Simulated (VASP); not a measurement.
# Rb3Na (Pm-3m) in VASP: a series of runs, part 2 of 2

VASP 6.6.1.

## 3. Relaxation of cell and atoms, PBEsol+D3(BJ)

File INCAR:

```
  ALGO = Normal
  EDIFF = 1E-7
  EDIFFG = -0.01
  ENCUT = 600
  GGA = PS
  IBRION = 2
  ISIF = 3
  ISMEAR = -1
  IVDW = 12
  LASPH = True
  LCHARG = False
  LREAL = False
  LWAVE = False
  NELM = 100
  NSW = 80
  PREC = Accurate
  SIGMA = 0.05
```

File KPOINTS:

```
k-points
0
Gamma
  4 4 4
```

File POSCAR:

```
Rb3Na
1.0
    6.7605980000      0.0000000000      0.0000000000
    0.0000000000      6.7605980000      0.0000000000
    0.0000000000      0.0000000000      6.7605980000
Rb Na
3 1
Direct
    0.0000000000      0.5000000000      0.5000000000
    0.5000000000      0.0000000000      0.5000000000
    0.5000000000      0.5000000000      0.0000000000
    0.0000000000      0.0000000000      0.0000000000
```

Potentials or basis: VASP PAW PBE potentials, release 64 (Rb_sv, Na_pv).

Run with:

```sh
cat potpaw_PBE.64/Rb_sv/POTCAR potpaw_PBE.64/Na_pv/POTCAR > POTCAR
mpirun -np 1 vasp_std > vasp.out
```

OUTCAR:

```text
EDIFF = 1E-7
   EDIFFG = -0.01
   ENCUT = 600
   GGA = PS
   IBRION = 2
   ISIF = 3
   ISMEAR = -1
   IVDW = 12
   LASPH = True
   LREAL = False
   NELM = 100
   NSW = 80
   PREC = Accurate
 IVDW          = 12

 ion  position               nearest neighbor table
   1  0.000  0.500  0.500-   2 4.78   3 4.78   3 4.78   2 4.78   2 4.78   3 4.78   3 4.78   2 4.78

   2  0.500  0.000  0.500-   1 4.78   3 4.78   3 4.78   1 4.78   3 4.78   3 4.78   1 4.78   1 4.78

   3  0.500  0.500  0.000-   1 4.78   2 4.78   1 4.78   2 4.78   2 4.78   2 4.78   1 4.78   1 4.78

   4  0.000  0.000  0.000-

  LATTYP: Found a simple cubic cell.
 ALAT       =     6.7605980000

  Lattice vectors:

 A1 = (   6.7605980000,   0.0000000000,   0.0000000000)
 A2 = (   0.0000000000,   6.7605980000,   0.0000000000)
 A3 = (   0.0000000000,   0.0000000000,   6.7605980000)

Analysis of symmetry for initial positions (statically):
=====================================================================
 Subroutine PRICEL returns:
 Original cell was already a primitive cell.

 Routine SETGRP: Setting up the symmetry group for a
 simple cubic supercell.

 Subroutine GETGRP returns: Found 48 space group operations
 (whereof 48 operations were pure point group operations)
 out of a pool of 48 trial point group operations.

The static configuration has the point symmetry O_h .

Analysis of symmetry for dynamics (positions and initial velocities):
=====================================================================
 Subroutine PRICEL returns:
 Original cell was already a primitive cell.

 Routine SETGRP: Setting up the symmetry group for a
 simple cubic supercell.

 Subroutine GETGRP returns: Found 48 space group operations
 (whereof 48 operations were pure point group operations)
 out of a pool of 48 trial point group operations.

The dynamic configuration has the point symmetry O_h .

 Subroutine INISYM returns: Found 48 space group operations
 (whereof 48 operations are pure point group operations),
 and found     1 'primitive' translations

[... 87 lines left out ...]
   IBRION =      2    ionic relax: 0-MD 1-quasi-New 2-CG
   NFREE  =      1    steps in history (QN), initial steepest desc. (CG)
   ISIF   =      3    stress and relaxation
   ISYM   =      2    0-nonsym 1-usesym 2-fastsym
   POTIM  = 0.5000    time-step for ionic-motion
   TEBEG  =    0.0;   TEEND  =   0.0 temperature during run
   PSTRESS=    0.0 pullay stress
   NELECT =      34.0000    total number of electrons
   NUPDOWN=      -1.0000    fix difference up-down
   EMIN   =  10.00;   EMAX   =-10.00  energy-range for DOS
   EFERMI =   0.00;   METHOD = LEGACY
   ISMEAR =    -1;   SIGMA  =   0.05  broadening in eV -4-tet -1-fermi 0-gaus
   EFERMI_NEDOS =   21; number of points for ismear=-14 and -15
   IALGO  =     38    algorithm
   IMIX   =      4    mixing-type and parameters
     AMIX     =   0.40;   BMIX     =  1.00
     AMIX_MAG =   1.60;   BMIX_MAG =  1.00
  volume/ion in A,a.u.               =      77.25       521.30
  Fermi-wavevector in a.u.,A,eV,Ry     =   0.784481  1.482455  8.373177  0.615411
  Thomas-Fermi vector in A             =   1.888623
   LORBIT       =      0    0 simple, 1 ext, 2 COOP (PROOUT), +10 PAW based schemes
   GGA     = PS    functional components
   LHFCALC =     F    Hartree Fock is set to
   AEXX    =    0.0000 exact exchange contribution
   IVDW    =    12    specifies the selected vdW correction
   LEPSILON=     F    determine dielectric tensor
   LRPA    =     F    only Hartree local field effects (RPA)
 conjugate gradient relaxation of ions
 non-spin polarized calculation
  energy-cutoff  :      600.00
  volume of cell :      309.00
 maximum number of plane-waves:     10395
   NGX = 27   NGY = 27   NGZ = 27

--------------------------------------- Ionic step        1  -------------------------------------------

 number of electron      33.9999983 magnetization

 Free energy of the ion-electron system (eV)
  ---------------------------------------------------
  ext. energy  EPLUGINS =         0.00000000
  ---------------------------------------------------
  free energy    TOTEN  =        -4.32284915 eV

  energy without entropy =       -4.28328403  energy(sigma->0) =       -4.30306659

 E-fermi :  -0.0455     XC(G=0):  -5.6729

 val. band max:       -0.0864037737   @ k =   0.2500   0.2500   0.0000
 cond. band min:       0.0052585715   @ k =   0.2500   0.2500   0.2500
 fundamental gap:      0.0916623451
 Fermi energy:        -0.0454534751

 k-point     1 :       0.0000    0.0000    0.0000
  band No.  band energies     occupation
      1     -28.8407      2.00000
      2     -28.8324      2.00000
      3     -28.8324      2.00000
      4     -25.1791      2.00000
      5     -25.1791      2.00000
      6     -25.1791      2.00000
[... 396 lines left out ...]
--------------------------------------- Ionic step        5  -------------------------------------------

 number of electron      33.9999996 magnetization

 Free energy of the ion-electron system (eV)
  ---------------------------------------------------
  ext. energy  EPLUGINS =         0.00000000
  ---------------------------------------------------
  free energy    TOTEN  =        -4.31518788 eV

  energy without entropy =       -4.27878345  energy(sigma->0) =       -4.29698567

 E-fermi :   0.3511     XC(G=0):  -6.0902

 val. band max:        0.3003957378   @ k =   0.2500   0.2500   0.0000
 cond. band min:       0.3942077521   @ k =   0.2500   0.2500   0.2500
 fundamental gap:      0.0938120143
 Fermi energy:         0.3511494023

 k-point     1 :       0.0000    0.0000    0.0000
  band No.  band energies     occupation
      1     -28.3899      2.00000
      2     -28.3726      2.00000
      3     -28.3726      2.00000
      4     -24.6332      2.00000
      5     -24.6332      2.00000
      6     -24.6332      2.00000
[... 264 lines left out ...]
  FREE ENERGIE OF THE ION-ELECTRON SYSTEM (eV)
  ---------------------------------------------------
  free  energy   TOTEN  =        -4.8961712333 eV

  energy  without entropy=       -4.8597668034  energy(sigma->0) =       -4.87796902

 reached required accuracy - stopping structural energy minimisation
```

It took 5.9 min on 1 thread of Oxide Virtual Turin-like, shared host; peak memory 0.43 GiB.

What came out:

| Quantity | Value |
| --- | --- |
| Free energy | -4.8962 eV |
| Relaxed volume | 65.86 Å³/atom |
| Relaxed cell | a = 6.411 Å, b = 6.411 Å, c = 6.411 Å, α = 90.00°, β = 90.00°, γ = 90.00° |
| Space group after relaxing (to 0.1 Å) | Pm-3m (No. 221) |
| Energy gained by relaxing | 19.6 meV/atom |
| Ionic steps | 5 |
| Pressure after relaxing | 0.0 GPa |
| Band gap on the k mesh | zero (bands 17 and 18 overlap by 0.74 eV) |
| Dispersion energy per atom | -0.145 eV |

The path:
```csv
step,energy change (eV),largest force (eV/Å),pressure (GPa),volume (Å³)
1,0.0000,0.0000,-0.47,309.00
2,-0.0276,0.0000,-0.40,298.92
3,-0.0722,0.0000,-0.16,274.31
4,-0.0180,0.0000,0.65,229.23
5,-0.0785,0.0000,-0.02,263.45
```

Final structure:
```yaml
crystal:
  lattice:
    - [6.41063, 0.00000, 0.00000]
    - [0.00000, 6.41063, 0.00000]
    - [0.00000, 0.00000, 6.41063]
  atoms:
    - { symbol: Rb, position: [0.00000, 0.50000, 0.50000] }
    - { symbol: Rb, position: [0.50000, 0.00000, 0.50000] }
    - { symbol: Rb, position: [0.50000, 0.50000, 0.00000] }
    - { symbol: Na, position: [0.00000, 0.00000, 0.00000] }
```

Caveat: the PAW data sets were made with another functional, which shifts forces and pressure a little.

## 4. Relaxation of cell and atoms, LDA

File INCAR:

```
PREC = Accurate ; ENCUT = 600
EDIFF = 1E-6 ; ISMEAR = -1
SIGMA = 0.05 ; LREAL = False
LASPH = True ; NELM = 100
ALGO = Normal ; ISIF = 3
LWAVE = False ; LCHARG = False
GGA = CA ; IBRION = 2
NSW = 80 ; EDIFFG = -0.01
```

File KPOINTS:

```
Automatic mesh
0
Gamma
  4 4 4
```

POSCAR is that of step 3.

Potentials or basis: VASP PAW LDA potentials, release 64 (Rb_sv, Na_pv).

Run with:

```sh
cat potpaw_LDA.64/Rb_sv/POTCAR potpaw_LDA.64/Na_pv/POTCAR > POTCAR
mpirun -np 1 vasp_std > vasp.out
```

It took 3.4 min on 1 thread of Oxide Virtual Turin-like, shared host; peak memory 0.31 GiB.

It converged, with:

| Quantity | Value |
| --- | --- |
| Free energy | -4.5130 eV |
| Relaxed volume | 64.33 Å³/atom |
| Relaxed cell | a = 6.361 Å, b = 6.361 Å, c = 6.361 Å, α = 90.00°, β = 90.00°, γ = 90.00° |
| Space group after relaxing (to 0.1 Å) | Pm-3m (No. 221) |
| Energy gained by relaxing | 24.3 meV/atom |
| Ionic steps | 4 |
| Pressure after relaxing | 0.0 GPa |
| Band gap on the k mesh | zero (bands 17 and 18 overlap by 0.68 eV) |

The path:
| step | energy change (eV) | largest force (eV/Å) | pressure (GPa) | volume (Å³) |
| --- | --- | --- | --- | --- |
| 1 | 0.0000 | 0.0000 | -0.53 | 309.00 |
| 2 | -0.0347 | 0.0000 | -0.46 | 297.72 |
| 3 | -0.0945 | 0.0000 | -0.11 | 265.55 |
| 4 | -0.0971 | 0.0000 | 0.01 | 257.33 |

Final structure:
```
Rb Na
1.0
     6.36054    0.00000    0.00000
     0.00000    6.36054    0.00000
     0.00000    0.00000    6.36054
Rb Na
3 1
Direct
  0.00000 0.50000 0.50000
  0.50000 0.00000 0.50000
  0.50000 0.50000 0.00000
  0.00000 0.00000 0.00000
```

Levels at points of the mesh, in eV from the Fermi level:
```tsv
k point	band 13	band 14	band 15	band 16	band 17	band 18	band 19	band 20	band 21
(0.00, 0.00, 0.00)	-12.74	-12.74	-12.74	-2.43	0.18	1.02	1.02	1.76	1.76
(0.50, 0.00, 0.00)	-12.80	-12.76	-12.76	-1.34	-1.27	1.00	1.51	1.51	1.84
(0.50, 0.50, 0.00)	-12.82	-12.76	-12.73	-0.60	-0.32	-0.32	-0.06	1.60	2.15
(0.50, 0.50, 0.50)	-12.73	-12.73	-12.73	-0.47	0.36	0.36	0.36	0.82	0.82
```

Caveat: the volume moved by over 15 % at a fixed basis, so the end points are rough.

## 5. Summary

| task | level | potentials or basis | cell | cutoff (eV) | gap on the mesh (eV) | pressure (GPa) | relaxed volume (Å³/atom) |
| --- | --- | --- | --- | --- | --- | --- | --- |
| single point | r2SCAN+D4 | VASP PAW PBE potentials, release 64 (Rb_sv, Na_pv) | as given | 520 | none | 0.0 | - |
| relaxation of cell and atoms | PBEsol+D3(BJ) | VASP PAW PBE potentials, release 64 (Rb_sv, Na_pv) | relaxed | 600 | none | 0.0 | 65.86 |
| relaxation of cell and atoms | LDA | VASP PAW LDA potentials, release 64 (Rb_sv, Na_pv) | relaxed | 600 | none | 0.0 | 64.33 |

Alike in all rows: no spin polarisation; k mesh 4 × 4 × 4; smearing fermi-dirac 0.05 eV.

Caveats: the PAW data sets were made with another functional, which shifts forces and pressure a little (at least some runs); the volume moved by over 15 % at a fixed basis, so the end points are rough (at least some runs).

Total energies depend on the potentials used, so only differences within one code and one set of settings carry meaning.

The gap in the log of VASP goes by the Fermi energy; the results here count the filled bands.